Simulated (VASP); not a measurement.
# TiClO (Pmmn) in VASP: further runs

The runs below take TiClO through single point, with PBEsol.

Program: VASP 6.6.1. These are calculated values, not measurements. Logs are shortened: lines on timing, memory, paths and dates and some standing lists are left out, and cuts for length are marked.

**What was measured.**

“Unusual quasi-one-dimensional electron dispersions in the spin-1/2 quantum magnet TiOCl”, 2005, arxiv:cond-mat/0506203 quotes, for a bulk crystal of TiClO: band gap 2 eV (optical).

The results are compared with them further down.

## Step 1: The cell of the first run

The structure is orthorhombic, space group Pmmn (No. 59). The conventional cell has a = 3.357 Å, b = 3.765 Å, c = 7.976 Å, α = 90.00°, β = 90.00°, γ = 90.00°. Within 2.6 Å of Ti (site symmetry mm2) lie 4 O at 1.94 to 2.25 Å and 2 Cl at 2.30 Å. Within 3.1 Å of Cl (site symmetry mm2) lie 2 Ti at 2.30 Å and 1 O at 3.07 Å. O (site symmetry mm2) has 4 Ti at 1.94 to 2.25 Å within 2.6 Å.

## Step 2: Single point, PBEsol

INCAR reads:

```
  PREC = Accurate
  ENCUT = 520
  EDIFF = 1E-6
  ISMEAR = -1
  SIGMA = 0.1
  LREAL = False
  LASPH = True
  NELM = 60
  ALGO = Normal
  ISIF = 2
  LWAVE = False
  LCHARG = False
  GGA = PS
  NBANDS = 34
```

KPOINTS reads:

```
Automatic mesh
0
Gamma
  8 7 4
```

POSCAR reads:

```
TiClO
1.0
    3.3573147527      0.0000000000      0.0000000000
    0.0000000000      3.7645629920      0.0000000000
    0.0000000000      0.0000000000      7.9761057587
Ti Cl O
2 2 2
Direct
    0.0000000000      0.5000000000      0.1220000000
    0.5000000000      0.0000000000      0.8780000000
    0.5000000000      0.5000000000      0.3200000000
    0.0000000000      0.0000000000      0.6800000000
    0.5000000000      0.5000000000      0.9350000000
    0.0000000000      0.0000000000      0.0650000000
```

Potentials or basis: VASP PAW PBE potentials, release 64 (Ti_sv, Cl, O).

On the command line:

```bash
$ cat potpaw_PBE.64/Ti_sv/POTCAR potpaw_PBE.64/Cl/POTCAR potpaw_PBE.64/O/POTCAR > POTCAR
$ mpirun -np 1 vasp_std > vasp.out
```

OUTCAR:

```text
PREC = Accurate
   ENCUT = 520
   EDIFF = 1E-6
   ISMEAR = -1
   LREAL = False
   LASPH = True
   NELM = 60
   ISIF = 2
   GGA = PS

 ion  position               nearest neighbor table
   1  0.000  0.500  0.122-   6 1.94   6 1.94   5 2.25   5 2.25   3 2.30   3 2.30
   2  0.500  0.000  0.878-   5 1.94   5 1.94   6 2.25   6 2.25   4 2.30   4 2.30
   3  0.500  0.500  0.320-   1 2.30   1 2.30
   4  0.000  0.000  0.680-   2 2.30   2 2.30
   5  0.500  0.500  0.935-   2 1.94   2 1.94   1 2.25   1 2.25
   6  0.000  0.000  0.065-   1 1.94   1 1.94   2 2.25   2 2.25

  LATTYP: Found a simple orthorhombic cell.
 ALAT       =     3.3573147527
 B/A-ratio  =     1.1213017752
 C/A-ratio  =     2.3757396450

  Lattice vectors:

 A1 = (   3.3573147527,   0.0000000000,   0.0000000000)
 A2 = (   0.0000000000,   3.7645629920,   0.0000000000)
 A3 = (   0.0000000000,   0.0000000000,   7.9761057587)

Analysis of symmetry for initial positions (statically):
=====================================================================
 Subroutine PRICEL returns:
 Original cell was already a primitive cell.

 Routine SETGRP: Setting up the symmetry group for a
 simple orthorhombic supercell.

 Subroutine GETGRP returns: Found  8 space group operations
 (whereof  4 operations were pure point group operations)
 out of a pool of  8 trial point group operations.

The static configuration has the point symmetry C_2v.
 The point group associated with its full space group is D_2h.

Analysis of symmetry for dynamics (positions and initial velocities):
=====================================================================
 Subroutine PRICEL returns:
 Original cell was already a primitive cell.

 Routine SETGRP: Setting up the symmetry group for a
 simple orthorhombic supercell.

 Subroutine GETGRP returns: Found  8 space group operations
 (whereof  4 operations were pure point group operations)
 out of a pool of  8 trial point group operations.

The dynamic configuration has the point symmetry C_2v.
 The point group associated with its full space group is D_2h.

 Subroutine INISYM returns: Found  8 space group operations
 (whereof  4 operations are pure point group operations),
 and found     1 'primitive' translations

----------------------------------------------------------------------------------------

                                     Primitive cell

  volume of cell :     100.8086

  direct lattice vectors                    reciprocal lattice vectors
[... 94 lines left out ...]
   NELM   =     60;   NELMIN=  2; NELMDL= -5     # of ELM steps
   EDIFF  = 0.1E-05   stopping-criterion for ELM
   LREAL  =      F    real-space projection
   EDIFFG = 0.1E-04   stopping-criterion for IOM
   NSW    =      0    number of steps for IOM
   IBRION =     -1    ionic relax: 0-MD 1-quasi-New 2-CG
   NFREE  =      0    steps in history (QN), initial steepest desc. (CG)
   ISIF   =      2    stress and relaxation
   ISYM   =      2    0-nonsym 1-usesym 2-fastsym
   POTIM  = 0.5000    time-step for ionic-motion
   TEBEG  =    0.0;   TEEND  =   0.0 temperature during run
   PSTRESS=    0.0 pullay stress
   NELECT =      50.0000    total number of electrons
   NUPDOWN=      -1.0000    fix difference up-down
   EMIN   =  10.00;   EMAX   =-10.00  energy-range for DOS
   EFERMI =   0.00;   METHOD = LEGACY
   ISMEAR =    -1;   SIGMA  =   0.10  broadening in eV -4-tet -1-fermi 0-gaus
   EFERMI_NEDOS =   21; number of points for ismear=-14 and -15
   IALGO  =     38    algorithm
   IMIX   =      4    mixing-type and parameters
     AMIX     =   0.40;   BMIX     =  1.00
     AMIX_MAG =   1.60;   BMIX_MAG =  1.00
  volume/ion in A,a.u.               =      16.80       113.38
  Fermi-wavevector in a.u.,A,eV,Ry     =   1.295883  2.448863 22.848423  1.679312
  Thomas-Fermi vector in A             =   2.427374
   LORBIT       =      0    0 simple, 1 ext, 2 COOP (PROOUT), +10 PAW based schemes
   GGA     = PS    functional components
   LHFCALC =     F    Hartree Fock is set to
   AEXX    =    0.0000 exact exchange contribution
   IVDW    =     0    specifies the selected vdW correction
   LEPSILON=     F    determine dielectric tensor
   LRPA    =     F    only Hartree local field effects (RPA)
 non-spin polarized calculation
  energy-cutoff  :      520.00
  volume of cell :      100.81
 maximum number of plane-waves:      2744
 NGX is ok and might be reduce to    28
   NGX = 13   NGY = 13   NGZ = 29

 number of electron      50.0000009 magnetization

 Free energy of the ion-electron system (eV)
  ---------------------------------------------------
  ext. energy  EPLUGINS =         0.00000000
  ---------------------------------------------------
  free energy    TOTEN  =       -44.83382510 eV

  energy without entropy =      -44.65532041  energy(sigma->0) =      -44.74457275

 E-fermi :   5.6350     XC(G=0):  -9.8334

 val. band max:        5.6171453261   @ k =   0.0000   0.1429   0.0000
 cond. band min:       5.6471938573   @ k =   0.2500   0.1429   0.5000
 fundamental gap:      0.0300485312
 Fermi energy:         5.6349951930

 k-point     1 :       0.0000    0.0000    0.0000
  band No.  band energies     occupation
      1     -52.5801      2.00000
      2     -52.5465      2.00000
      3     -29.1654      2.00000
      4     -29.0598      2.00000
      5     -28.9627      2.00000
      6     -28.8902      2.00000
[... 877 lines left out ...]
     33       8.2231      0.00000
     34       8.4191      0.00000

 [... further k-points ...]
[... 5 lines left out ...]
  --------------------------------------------------------------------------------------
  -------------------------------------------------------------------------------------
  Total       -1.6411223      0.3247236      2.8227308      0.0000000      0.0000000      0.0000000
  in kB      -26.0827872      5.1609176     44.8624013      0.0000000      0.0000000      0.0000000
  external PRESSURE =       7.9801772 kB  Pullay stress =       0.0000000 kB

 VOLUME and BASIS-vectors are now :
 -----------------------------------------------------------------------------
  energy-cutoff  :      520.00
  volume of cell :      100.81
      direct lattice vectors                 reciprocal lattice vectors
     3.357314753  0.000000000  0.000000000     0.297857089  0.000000000  0.000000000
     0.000000000  3.764562992  0.000000000     0.000000000  0.265635082  0.000000000
     0.000000000  0.000000000  7.976105759     0.000000000  0.000000000  0.125374466

 POSITION                                       TOTAL-FORCE (eV/Angst)
 -----------------------------------------------------------------------------------
      0.00000      1.88228      0.97308         0.000000      0.000000     -1.807804
      1.67866      0.00000      7.00302         0.000000      0.000000      1.807804
      1.67866      1.88228      2.55235         0.000000      0.000000      1.280273
      0.00000      0.00000      5.42375         0.000000      0.000000     -1.280273
      1.67866      1.88228      7.45766         0.000000      0.000000      0.262109
      0.00000      0.00000      0.51845         0.000000      0.000000     -0.262109
 -----------------------------------------------------------------------------------
    total drift:                                0.000000      0.000000      0.000000

  FREE ENERGIE OF THE ION-ELECTRON SYSTEM (eV)
  ---------------------------------------------------
  free  energy   TOTEN  =       -44.8338250956 eV

  energy  without entropy=      -44.6553204137  energy(sigma->0) =      -44.74457275
```

OSZICAR:

```text
N       E                     dE             d eps       ncg     rms          rms(c)
DAV:   1     0.635708286833E+03    0.63571E+03   -0.24411E+04  4080   0.157E+03
DAV:   2     0.443596581022E+02   -0.59135E+03   -0.56375E+03  4288   0.468E+02
DAV:   3    -0.465679357744E+02   -0.90928E+02   -0.89177E+02  6008   0.171E+02
DAV:   4    -0.531406224255E+02   -0.65727E+01   -0.65399E+01  6484   0.417E+01
DAV:   5    -0.535043200066E+02   -0.36370E+00   -0.36354E+00  5608   0.776E+00    0.234E+01
DAV:   6    -0.451089454750E+02    0.83954E+01   -0.41463E+01  5708   0.565E+01    0.881E+00
DAV:   7    -0.449328071354E+02    0.17614E+00   -0.60176E+00  5242   0.192E+01    0.693E+00
DAV:   8    -0.448797561711E+02    0.53051E-01   -0.13407E+00  4754   0.994E+00    0.200E+00
DAV:   9    -0.448374546523E+02    0.42302E-01   -0.18556E-01  5484   0.415E+00    0.857E-01
DAV:  10    -0.448343013391E+02    0.31533E-02   -0.22954E-02  5652   0.113E+00    0.450E-01
DAV:  11    -0.448338501734E+02    0.45117E-03   -0.28976E-03  5434   0.486E-01    0.180E-01
DAV:  12    -0.448338258654E+02    0.24308E-04   -0.20779E-03  5334   0.336E-01    0.739E-02
DAV:  13    -0.448337999468E+02    0.25919E-04   -0.18111E-04  4444   0.954E-02    0.662E-02
DAV:  14    -0.448338062208E+02   -0.62739E-05   -0.14708E-05  5594   0.266E-02    0.417E-02
DAV:  15    -0.448338252459E+02   -0.19025E-04   -0.49434E-05  4620   0.500E-02    0.126E-02
DAV:  16    -0.448338249558E+02    0.29018E-06   -0.17934E-05  4356   0.226E-02    0.837E-03
DAV:  17    -0.448338250956E+02   -0.13983E-06   -0.12407E-06  2616   0.117E-02
   1 F= -.44833825E+02 E0= -.44744573E+02  d E =-.178505E+00
```

stdout:

```text
POSCAR found type information on POSCAR TiClO
 POSCAR found :  3 types and       6 ions
 scaLAPACK will be used
 -----------------------------------------------------------------------------
|                                                                             |
|                                                                             |
|     You enforced a specific xc type in the INCAR file but a different       |
|     I HOPE YOU KNOW WHAT YOU ARE DOING!                                     |
|                                                                             |
 -----------------------------------------------------------------------------

 LDA part: xc-table for (Slater+PW92), standard interpolation
 POSCAR, INCAR and KPOINTS ok, starting setup
 FFT: planning ... GRIDC
 FFT: planning ... GRID_SOFT
 FFT: planning ... GRID
 WAVECAR not read
 entering main loop
```

Wall time 1.9 min (1 thread of AMD EPYC 9R45 (Zen 5), shared host); peak memory 0.28 GiB.

Results:

```yaml
Free_energy: -44.8338 eV
Pressure: 0.8 GPa
Largest_force: 1.808 eV/Å
Band_gap_on_the_k_mesh: zero (bands 25 and 26 overlap by 0.74 eV)
```

Forces in eV/Å, atoms in the order of the input:
```
Ti   0.000  0.000 -1.808
Ti   0.000  0.000  1.808
Cl   0.000  0.000  1.280
Cl   0.000  0.000 -1.280
O    0.000  0.000  0.262
O    0.000  0.000 -0.262
```

Stress tensor (GPa, compression positive):
```
-2.61  0.00  0.00
 0.00  0.52  0.00
 0.00  0.00  4.49
```

Levels at points of the mesh, in eV from the Fermi level:
| k point | band 22 | band 23 | band 24 | band 25 | band 26 | band 27 |
| --- | --- | --- | --- | --- | --- | --- |
| (0.00, 0.00, 0.00) | -4.37 | -4.23 | -3.85 | -0.57 | -0.38 | -0.11 |
| (0.50, 0.00, 0.00) | -4.54 | -4.30 | -4.30 | 0.10 | 0.10 | 0.70 |
| (0.00, 0.00, 0.50) | -4.49 | -4.39 | -3.89 | -0.54 | -0.38 | -0.13 |
| (0.50, 0.00, 0.50) | -4.60 | -4.30 | -4.30 | 0.11 | 0.11 | 0.71 |

Caveat: the PAW data sets were made with another functional, which shifts forces and pressure a little; this functional lacks dispersion, which binds the layers, so the pressure and a relaxed spacing across them are unreliable; semilocal functionals often make such compounds metallic where correlation or magnetic order opens a gap, which also shifts bond lengths.

## Step 3: Single point, PBEsol

This run uses another cell than the first one, of 17.14 Å³/atom.

INCAR reads:

```
SYSTEM = TiClO
PREC     = Accurate       ! precision mode
ENCUT    = 520            ! plane-wave cutoff, eV
EDIFF    = 1E-6           ! SCF threshold, eV
ISMEAR   = -1             ! smearing method
SIGMA    = 0.1            ! smearing width, eV
LREAL    = .False.        ! projectors in reciprocal space
LASPH    = .True.         ! aspherical terms in the spheres
NELM     = 80             ! most SCF steps
ALGO     = Normal         ! electronic algorithm
ISIF     = 2              ! what is computed and relaxed
LWAVE    = .False.        ! write WAVECAR
LCHARG   = .False.        ! write CHGCAR
GGA      = PS             ! functional
NBANDS   = 34             ! bands
```

KPOINTS reads:

```
Automatic mesh
0
Gamma
  8 7 4
  0 0 0
```

Changes to POSCAR since step 2:

```diff
@@ -2,5 +2,5 @@
 1.0
-    3.3573147527      0.0000000000      0.0000000000
-    0.0000000000      3.7645629920      0.0000000000
-    0.0000000000      0.0000000000      7.9761057587
+    3.3800000000      0.0000000000      0.0000000000
+    0.0000000000      3.7900000000      0.0000000000
+    0.0000000000      0.0000000000      8.0300000000
 Ti Cl O
```

Potentials or basis: VASP PAW PBE potentials, release 64 (Ti_sv, Cl, O).

On the command line:

```bash
$ cat potpaw_PBE.64/Ti_sv/POTCAR potpaw_PBE.64/Cl/POTCAR potpaw_PBE.64/O/POTCAR > POTCAR
$ mpirun -np 1 vasp_std > vasp.out
```

Wall time 1.9 min (1 thread of AMD EPYC 9R45 (Zen 5), shared host); peak memory 0.29 GiB.

It converged, with:

```
Free energy            : -44.8310 eV
Pressure               : -1.4 GPa
Largest force          : 1.799 eV/Å
Band gap on the k mesh : zero (bands 25 and 26 overlap by 0.72 eV)
```

Forces in eV/Å, atoms in the order of the input:
```
Ti   0.000  0.000 -1.799
Ti   0.000  0.000  1.799
Cl   0.000  0.000  1.029
Cl   0.000  0.000 -1.029
O    0.000  0.000  0.272
O    0.000  0.000 -0.272
```

Stress tensor (GPa, compression positive):
```
-4.52  0.00  0.00
 0.00 -2.20  0.00
 0.00  0.00  2.38
```

Levels at points of the mesh, in eV from the Fermi level:
| k point | band 20 | band 21 | band 22 | band 23 | band 24 | band 25 | band 26 | band 27 | band 28 | band 29 |
| --- | --- | --- | --- | --- | --- | --- | --- | --- | --- | --- |
| (0.00, 0.00, 0.00) | -4.64 | -4.48 | -4.33 | -4.18 | -3.79 | -0.55 | -0.36 | -0.10 | 0.49 | 1.30 |
| (0.50, 0.00, 0.00) | -5.34 | -4.46 | -4.46 | -4.24 | -4.24 | 0.09 | 0.09 | 0.68 | 0.68 | 0.81 |
| (0.00, 0.00, 0.50) | -4.72 | -4.68 | -4.42 | -4.35 | -3.83 | -0.52 | -0.36 | -0.12 | 0.49 | 1.25 |
| (0.50, 0.00, 0.50) | -5.32 | -4.51 | -4.51 | -4.24 | -4.24 | 0.10 | 0.10 | 0.69 | 0.69 | 0.79 |

Caveat: the PAW data sets were made with another functional, which shifts forces and pressure a little; this functional lacks dispersion, which binds the layers, so the pressure and a relaxed spacing across them are unreliable; semilocal functionals often make such compounds metallic where correlation or magnetic order opens a gap, which also shifts bond lengths.

## Step 4: Single point, PBEsol

This run uses another cell than the first one, of 17.49 Å³/atom.

INCAR reads:

```
ALGO = Normal
EDIFF = 1E-7
ENCUT = 520
GGA = PS
ISIF = 2
ISMEAR = -1
LASPH = True
LCHARG = False
LREAL = False
LWAVE = False
NBANDS = 34
NELM = 100
PREC = Accurate
SIGMA = 0.1
```

KPOINTS reads:

```
k-points
0
Gamma
  8 7 4
```

Changes to POSCAR since step 3:

```diff
@@ -2,5 +2,5 @@
 1.0
-    3.3800000000      0.0000000000      0.0000000000
-    0.0000000000      3.7900000000      0.0000000000
-    0.0000000000      0.0000000000      8.0300000000
+    3.4023847583      0.0000000000      0.0000000000
+    0.0000000000      3.8151000692      0.0000000000
+    0.0000000000      0.0000000000      8.0831803578
 Ti Cl O
```

On the command line:

```bash
$ cat potpaw_PBE.64/Ti_sv/POTCAR potpaw_PBE.64/Cl/POTCAR potpaw_PBE.64/O/POTCAR > POTCAR
$ mpirun -np 1 vasp_std > vasp.out
```

Wall time 2.2 min (1 thread of AMD EPYC 9R45 (Zen 5), shared host); peak memory 0.29 GiB.

Results (log left out):

| Item | Value |
| --- | --- |
| Free energy | -44.8008 eV |
| Pressure | -3.5 GPa |
| Largest force | 1.787 eV/Å |
| Band gap on the k mesh | zero (bands 25 and 26 overlap by 0.70 eV) |

Forces in eV/Å, atoms in the order of the input:
```
Ti   0.000  0.000 -1.787
Ti   0.000  0.000  1.787
Cl   0.000  0.000  0.795
Cl   0.000  0.000 -0.795
O    0.000  0.000  0.281
O    0.000  0.000 -0.281
```

Stress tensor (GPa, compression positive):
```
-6.23  0.00  0.00
 0.00 -4.66  0.00
 0.00  0.00  0.47
```

Levels at points of the mesh, in eV from the Fermi level:
| k point | band 22 | band 23 | band 24 | band 25 | band 26 | band 27 |
| --- | --- | --- | --- | --- | --- | --- |
| (0.00, 0.00, 0.00) | -4.28 | -4.12 | -3.73 | -0.53 | -0.35 | -0.09 |
| (0.50, 0.00, 0.00) | -4.38 | -4.18 | -4.18 | 0.09 | 0.09 | 0.66 |
| (0.00, 0.00, 0.50) | -4.36 | -4.30 | -3.76 | -0.50 | -0.35 | -0.11 |
| (0.50, 0.00, 0.50) | -4.43 | -4.18 | -4.18 | 0.10 | 0.10 | 0.66 |

Caveat: the cell stands under tension; the PAW data sets were made with another functional, which shifts forces and pressure a little; this functional lacks dispersion, which binds the layers, so the pressure and a relaxed spacing across them are unreliable; semilocal functionals often make such compounds metallic where correlation or magnetic order opens a gap, which also shifts bond lengths.

## Step 5: The runs side by side

```csv
cell,gap on the mesh (eV),pressure (GPa),largest force (eV/Å)
"a = 3.357, b = 3.765, c = 7.976 Å, 6 atoms",none,0.8,1.81
"a = 3.380, b = 3.790, c = 8.030 Å, 6 atoms",none,-1.4,1.80
"a = 3.402, b = 3.815, c = 8.083 Å, 6 atoms",none,-3.5,1.79
```

Alike in all rows: task single point; level PBEsol; potentials or basis VASP PAW PBE potentials, release 64 (Ti_sv, Cl, O); no spin polarisation; k mesh 8 × 7 × 4; cutoff (eV) 520; smearing fermi-dirac 0.1 eV.

Caveats: the PAW data sets were made with another functional, which shifts forces and pressure a little; this functional lacks dispersion, which binds the layers, so the pressure and a relaxed spacing across them are unreliable; semilocal functionals often make such compounds metallic where correlation or magnetic order opens a gap, which also shifts bond lengths; the cell stands under tension (at least some runs).

Total energies depend on the potentials used, so only differences within one code and one set of settings carry meaning.

## Step 6: How close it comes

Step 2. A measured gap of TiClO is 2 eV (optical; quoted in “Unusual quasi-one-dimensional electron dispersions in the spin-1/2 quantum magnet TiOCl”, 2005, arxiv:cond-mat/0506203); the calculated 0.00 eV misses it by -2.00 eV. So large a miss can be the level of theory's own, or it may mean another phase, state or a wrong row. The value is that of PBEsol on a finite k mesh, which can miss the band edges, without temperature or zero-point motion. Semilocal functionals fall short of measured gaps as a rule.
